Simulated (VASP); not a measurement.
A run of VASP 6.6.1 is set up as follows.

Contents of INCAR:

```
SYSTEM = VOs
PREC = Accurate
ENCUT = 520
EDIFF = 1E-6
ISMEAR = -1
SIGMA = 0.05
LREAL = .False.
LASPH = .True.
NELM = 100
ALGO = Fast
ISIF = 2
LWAVE = .False.
LCHARG = .False.
ISPIN = 2
MAGMOM = 1 2
LORBIT = 11
LMAXMIX = 4
GGA = PE
NBANDS = 22
```

The input KPOINTS:

```
regular mesh
0
Gamma
  8 8 5
  0 0 0
```

Contents of POSCAR:

```
VOs
1.0
    2.7634120060      0.0000000000      0.0000000000
   -1.3817060030      2.3931849983      0.0000000000
    0.0000000000      0.0000000000      4.2580210000
Os V
1 1
Direct
    0.0000000000      0.0000000000      0.5000000000
    0.6666666667      0.3333333333      0.0000000000
```

File KPOINTS_OPT:

```
path GMKGALHA,LM,KH
15
line-mode
reciprocal
 0.0000000000  0.0000000000  0.0000000000  G
 0.5000000000  0.0000000000  0.0000000000  M

 0.5000000000  0.0000000000  0.0000000000  M
 0.3333333333  0.3333333333  0.0000000000  K

 0.3333333333  0.3333333333  0.0000000000  K
 0.0000000000  0.0000000000  0.0000000000  G

 0.0000000000  0.0000000000  0.0000000000  G
 0.0000000000  0.0000000000  0.5000000000  A

 0.0000000000  0.0000000000  0.5000000000  A
 0.5000000000  0.0000000000  0.5000000000  L

 0.5000000000  0.0000000000  0.5000000000  L
 0.3333333333  0.3333333333  0.5000000000  H

 0.3333333333  0.3333333333  0.5000000000  H
 0.0000000000  0.0000000000  0.5000000000  A

 0.5000000000  0.0000000000  0.5000000000  L
 0.5000000000  0.0000000000  0.0000000000  M

 0.3333333333  0.3333333333  0.0000000000  K
 0.3333333333  0.3333333333  0.5000000000  H
```

Potentials or basis: VASP PAW PBE potentials, release 64 (Os, V_sv).

Run with:

```sh
$ cat potpaw_PBE.64/Os/POTCAR potpaw_PBE.64/V_sv/POTCAR > POTCAR
$ mpirun -np 1 vasp_std > vasp.out
```

Question: Estimate the net moment.

Answer: 0.63 μB per cell.

Question: Predict the site moments.

Answer: Os -0.02; V +0.56 μB.

Stress tensor (GPa, compression positive):
```
 0.29  0.00  0.00
 0.00  0.29  0.00
 0.00  0.00 -3.10
```

The PBE band structure behind this (2 atoms in its input) took 65 s of wall time on one MPI rank of Intel Xeon Platinum 8488C (Sapphire Rapids). The host was shared with other jobs, which can slow a run.
